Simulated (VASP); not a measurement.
# Zr3Ag (P4/mmm) in VASP: single point with r2SCAN

Aim: the single point of Zr3Ag with r2SCAN.

Everything below comes from runs of VASP 6.6.1. Logs are shortened: lines on timing, memory, paths and dates and some standing lists are left out, and cuts for length are marked.

**1. The cell of the first run**

The typed cell holds 4 atoms: a = 4.399 Å, b = 4.399 Å, c = 4.394 Å, α = 90.00°, β = 90.00°, γ = 90.00°.

**2. Single point, r2SCAN**

The input, POSCAR:

```
Zr3Ag
1.0
    4.3994108749      0.0000000000      0.0000000000
    0.0000000000      4.3994108749      0.0000000000
    0.0000000000      0.0000000000      4.3939663341
Zr Ag
3 1
Direct
    0.5000000000      0.5000000000      0.0000000000
    0.0000000000      0.5000000000      0.5000000000
    0.5000000000      0.0000000000      0.5000000000
    0.0000000000      0.0000000000      0.0000000000
```

The input, INCAR.step1:

```
PREC = Accurate ; ENCUT = 520
ISMEAR = 0 ; SIGMA = 0.1
LREAL = False ; LASPH = True
NELM = 100 ; NBANDS = 32
GGA = PE ; ALGO = Normal
EDIFF = 1E-4 ; LWAVE = True
LCHARG = False
```

The input, INCAR.step2:

```
PREC = Accurate ; ENCUT = 520
EDIFF = 1E-6 ; ISMEAR = 0
SIGMA = 0.1 ; LREAL = False
LASPH = True ; NELM = 100
ALGO = Normal ; ISIF = 2
LWAVE = False ; LCHARG = False
METAGGA = R2SCAN ; LMIXTAU = True
NBANDS = 32 ; ISTART = 1
```

The input, KPOINTS:

```
regular mesh
0
Gamma
  10 10 10
```

Potentials or basis: VASP PAW PBE potentials, release 64 (Zr_sv, Ag).

Launch:

```sh
$ cat potpaw_PBE.64/Zr_sv/POTCAR potpaw_PBE.64/Ag/POTCAR > POTCAR
$ cp INCAR.step1 INCAR
$ mpirun -np 1 vasp_std > vasp.out
$ cp INCAR.step2 INCAR
$ mpirun -np 1 vasp_std > vasp.out
```

OUTCAR:

```text
PREC = Accurate
   ENCUT = 520
   EDIFF = 1E-6
   ISMEAR = 0
   LREAL = False
   LASPH = True
   NELM = 100
   ISIF = 2
   METAGGA = R2SCAN
   ISTART = 1

 ion  position               nearest neighbor table
   1  0.500  0.500  0.000-   2 3.11   3 3.11   2 3.11   3 3.11   3 3.11   3 3.11   2 3.11   2 3.11
                             4 3.11   4 3.11   4 3.11   4 3.11
   2  0.000  0.500  0.500-   1 3.11   4 3.11   1 3.11   4 3.11   4 3.11   4 3.11   1 3.11   1 3.11
                             3 3.11   3 3.11   3 3.11   3 3.11
   3  0.500  0.000  0.500-   1 3.11   4 3.11   1 3.11   4 3.11   1 3.11   1 3.11   4 3.11   4 3.11
                             2 3.11   2 3.11   2 3.11   2 3.11
   4  0.000  0.000  0.000-   2 3.11   3 3.11   2 3.11   3 3.11   2 3.11   2 3.11   3 3.11   3 3.11
                             1 3.11   1 3.11   1 3.11   1 3.11

  LATTYP: Found a simple tetragonal cell.
 ALAT       =     4.3994108749
 C/A-ratio  =     0.9987624387

  Lattice vectors:

 A1 = (   4.3994108749,   0.0000000000,   0.0000000000)
 A2 = (   0.0000000000,   4.3994108749,   0.0000000000)
 A3 = (   0.0000000000,   0.0000000000,   4.3939663341)

Analysis of symmetry for initial positions (statically):
=====================================================================
 Subroutine PRICEL returns:
 Original cell was already a primitive cell.

 Routine SETGRP: Setting up the symmetry group for a
 simple tetragonal supercell.

 Subroutine GETGRP returns: Found 16 space group operations
 (whereof 16 operations were pure point group operations)
 out of a pool of 16 trial point group operations.

The static configuration has the point symmetry D_4h.

Analysis of symmetry for dynamics (positions and initial velocities):
=====================================================================
 Subroutine PRICEL returns:
 Original cell was already a primitive cell.

 Routine SETGRP: Setting up the symmetry group for a
 simple tetragonal supercell.

 Subroutine GETGRP returns: Found 16 space group operations
 (whereof 16 operations were pure point group operations)
 out of a pool of 16 trial point group operations.

The dynamic configuration has the point symmetry D_4h.

 Subroutine INISYM returns: Found 16 space group operations
 (whereof 16 operations are pure point group operations),
 and found     1 'primitive' translations

----------------------------------------------------------------------------------------

                                     Primitive cell

  volume of cell :      85.0444

  direct lattice vectors                    reciprocal lattice vectors
     4.399410875  0.000000000  0.000000000     0.227303161  0.000000000  0.000000000
     0.000000000  4.399410875  0.000000000     0.000000000  0.227303161  0.000000000
     0.000000000  0.000000000  4.393966334     0.000000000  0.000000000  0.227584812

  length of vectors
     4.399410875  4.399410875  4.393966334     0.227303161  0.227303161  0.227584812

  position of ions in fractional coordinates (direct lattice)
     0.500000000  0.500000000  0.000000000
     0.000000000  0.500000000  0.500000000
     0.500000000  0.000000000  0.500000000
     0.000000000  0.000000000  0.000000000

  ion indices of the primitive-cell ions
   primitive index   ion index
                 1           1
                 2           2
                 3           3
                 4           4

----------------------------------------------------------------------------------------

 KPOINTS: regular mesh

Automatic generation of k-mesh.
 Grid dimensions read from file:
 generate k-points for:   10   10   10

 Generating k-lattice:

  Cartesian coordinates                     Fractional coordinates (reciprocal lattice)
     0.022730316  0.000000000  0.000000000     0.100000000  0.000000000  0.000000000
     0.000000000  0.022730316  0.000000000     0.000000000  0.100000000  0.000000000
     0.000000000  0.000000000  0.022758481     0.000000000  0.000000000  0.100000000

  Length of vectors
     0.022730316  0.022730316  0.022758481

  Shift w.r.t. Gamma in fractional coordinates (k-lattice)
     0.000000000  0.000000000  0.000000000

 Subroutine IBZKPT returns following result:
 ===========================================

 Found    126 irreducible k-points:

 Following reciprocal coordinates:
            Coordinates               Weight
  0.000000  0.000000  0.000000      1.000000
  0.100000  0.000000  0.000000      4.000000
  0.200000  0.000000  0.000000      4.000000
  0.300000  0.000000  0.000000      4.000000
  0.400000  0.000000  0.000000      4.000000
  0.500000  0.000000  0.000000      2.000000
[... 16 lines left out ...]
  0.100000  0.000000  0.100000      8.000000
  0.200000  0.000000  0.100000      8.000000
 [... further k-points ...]
   k-points           NKPTS =    126   k-points in BZ     NKDIM =    126   number of bands    NBANDS=     32
   number of dos      NEDOS =    301   number of ions     NIONS =      4
   total plane-waves  NPLWV =  46656
   dimension x,y,z NGX =    36 NGY =   36 NGZ =   36
   dimension x,y,z NGXF=    72 NGYF=   72 NGZF=   72
   ions per type =               3   1
   NGX,Y,Z   is equivalent  to a cutoff of  13.60, 13.60, 13.62 a.u.
   NGXF,Y,Z  is equivalent  to a cutoff of  27.21, 27.21, 27.24 a.u.
 SYSTEM =  unknown system
   PREC   = accura    normal or accurate (medium, high low for compatibility)
   ISTART =      1    job   : 0-new  1-cont  2-samecut
   ICHARG =      0    charge: 1-file 2-atom 10-const
   ISPIN  =      1    spin polarized calculation?
   LNONCOLLINEAR =      F non collinear calculations
   LSORBIT =      F    spin-orbit coupling
   LASPH  =      T    aspherical Exc in radial PAW
   ENCUT  =  520.0 eV  38.22 Ry    6.18 a.u.   8.18  8.18  8.17*2*pi/ulx,y,z
   NELM   =    100;   NELMIN=  2; NELMDL=  0     # of ELM steps
   EDIFF  = 0.1E-05   stopping-criterion for ELM
   LREAL  =      F    real-space projection
   EDIFFG = 0.1E-04   stopping-criterion for IOM
   NSW    =      0    number of steps for IOM
   IBRION =     -1    ionic relax: 0-MD 1-quasi-New 2-CG
   NFREE  =      0    steps in history (QN), initial steepest desc. (CG)
   ISIF   =      2    stress and relaxation
   ISYM   =      2    0-nonsym 1-usesym 2-fastsym
   POTIM  = 0.5000    time-step for ionic-motion
   TEBEG  =    0.0;   TEEND  =   0.0 temperature during run
   PSTRESS=    0.0 pullay stress
   NELECT =      47.0000    total number of electrons
   NUPDOWN=      -1.0000    fix difference up-down
   EMIN   =  10.00;   EMAX   =-10.00  energy-range for DOS
   EFERMI =   0.00;   METHOD = LEGACY
   ISMEAR =     0;   SIGMA  =   0.10  broadening in eV -4-tet -1-fermi 0-gaus
   EFERMI_NEDOS =   21; number of points for ismear=-14 and -15
   IALGO  =     38    algorithm
   IMIX   =      4    mixing-type and parameters
     AMIX     =   0.40;   BMIX     =  1.00
     AMIX_MAG =   1.60;   BMIX_MAG =  1.00
  volume/ion in A,a.u.               =      21.26       143.48
  Fermi-wavevector in a.u.,A,eV,Ry     =   1.343462  2.538776 24.557037  1.804891
  Thomas-Fermi vector in A             =   2.471534
   LORBIT       =      0    0 simple, 1 ext, 2 COOP (PROOUT), +10 PAW based schemes
   METAGGA = R2SCAN    functional components
   LHFCALC =     F    Hartree Fock is set to
   AEXX    =    0.0000 exact exchange contribution
   IVDW    =     0    specifies the selected vdW correction
   LEPSILON=     F    determine dielectric tensor
   LRPA    =     F    only Hartree local field effects (RPA)
 non-spin polarized calculation
 Gauss-broadening in eV      SIGMA  =   0.10
  energy-cutoff  :      520.00
  volume of cell :       85.04
 maximum number of plane-waves:      2320
 NGX is ok and might be reduce to    36
   NGX = 17   NGY = 17   NGZ = 17

 number of electron      47.0000004 magnetization

 Free energy of the ion-electron system (eV)
  ---------------------------------------------------
  ext. energy  EPLUGINS =         0.00000000
  ---------------------------------------------------
  free energy    TOTEN  =       -89.39811901 eV

  energy without entropy =      -89.37035446  energy(sigma->0) =      -89.38423673

 E-fermi :   8.9520     XC(G=0): -12.3359

 val. band max:        8.9485798165   @ k =   0.3000   0.3000   0.3000
 cond. band min:       8.9574013032   @ k =   0.3000   0.3000   0.4000
 fundamental gap:      0.0088214867
 Fermi energy:         8.9520276786

 k-point     1 :       0.0000    0.0000    0.0000
  band No.  band energies     occupation
      1     -41.3716      2.00000
      2     -41.1573      2.00000
      3     -41.1551      2.00000
      4     -19.0748      2.00000
      5     -19.0748      2.00000
      6     -19.0742      2.00000
[... 24 lines left out ...]
     31      13.8783      0.00000
     32      13.8924      0.00000

 k-point     2 :       0.1000    0.0000    0.0000
  band No.  band energies     occupation
      1     -41.3670      2.00000
      2     -41.1616      2.00000
      3     -41.1555      2.00000
      4     -19.0629      2.00000
      5     -19.0622      2.00000
      6     -19.0570      2.00000
[... 24 lines left out ...]
     31      13.6506      0.00000
     32      13.8774      0.00000

 k-point     3 :       0.2000    0.0000    0.0000
  band No.  band energies     occupation
      1     -41.3536      2.00000
      2     -41.1749      2.00000
      3     -41.1554      2.00000
      4     -19.0292      2.00000
      5     -19.0285      2.00000
      6     -19.0046      2.00000
[... 24 lines left out ...]
     31      13.0208      0.00000
     32      13.7880      0.00000

 k-point     4 :       0.3000    0.0000    0.0000
  band No.  band energies     occupation
      1     -41.3336      2.00000
      2     -41.1950      2.00000
      3     -41.1552      2.00000
      4     -18.9810      2.00000
      5     -18.9801      2.00000
      6     -18.9214      2.00000
[... 654 lines left out ...]
     31      13.6624      0.00000
     32      13.8671      0.00000

 k-point    23 :       0.1000    0.0000    0.1000
  band No.  band energies     occupation
      1     -41.3624      2.00000
      2     -41.1628      2.00000
      3     -41.1588      2.00000
      4     -19.0709      2.00000
      5     -19.0508      2.00000
      6     -19.0202      2.00000
[... 24 lines left out ...]
     31      13.5141      0.00000
     32      13.7559      0.00000

 k-point    24 :       0.2000    0.0000    0.1000
  band No.  band energies     occupation
      1     -41.3493      2.00000
      2     -41.1757      2.00000
      3     -41.1589      2.00000
      4     -19.0529      2.00000
      5     -19.0168      2.00000
      6     -18.9572      2.00000
[... 24 lines left out ...]
     31      13.2167      0.00000
     32      13.6659      0.00000

 [... further k-points ...]
[... 5 lines left out ...]
  --------------------------------------------------------------------------------------
  -------------------------------------------------------------------------------------
  Total        0.0023723      0.0023723      0.0269923      0.0000000     -0.0000000      0.0000000
  in kB        0.0446931      0.0446931      0.5085162      0.0000000     -0.0000000      0.0000000
  external PRESSURE =       0.1993008 kB  Pullay stress =       0.0000000 kB

 VOLUME and BASIS-vectors are now :
 -----------------------------------------------------------------------------
  energy-cutoff  :      520.00
  volume of cell :       85.04
      direct lattice vectors                 reciprocal lattice vectors
     4.399410875  0.000000000  0.000000000     0.227303161  0.000000000  0.000000000
     0.000000000  4.399410875  0.000000000     0.000000000  0.227303161  0.000000000
     0.000000000  0.000000000  4.393966334     0.000000000  0.000000000  0.227584812

 POSITION                                       TOTAL-FORCE (eV/Angst)
 -----------------------------------------------------------------------------------
      2.19971      2.19971      0.00000         0.000000      0.000000      0.000000
      0.00000      2.19971      2.19698         0.000000      0.000000      0.000000
      2.19971      0.00000      2.19698         0.000000      0.000000      0.000000
      0.00000      0.00000      0.00000         0.000000      0.000000      0.000000
 -----------------------------------------------------------------------------------
    total drift:                                0.000000      0.000000      0.000000

  FREE ENERGIE OF THE ION-ELECTRON SYSTEM (eV)
  ---------------------------------------------------
  free  energy   TOTEN  =       -89.3981190107 eV

  energy  without entropy=      -89.3703544553  energy(sigma->0) =      -89.38423673
```

Wall time 9.3 min (1 thread of Intel Xeon 6975P-C (Granite Rapids), shared host); peak memory 0.42 GiB.

What came out:

```yaml
Free_energy: -89.3981 eV
Pressure: 0.0 GPa
Band_gap_on_the_k_mesh: zero (an odd number of electrons rules out a gap without spin polarisation)
```

Caveat: the PAW data sets were made with another functional, which shifts forces and pressure a little.
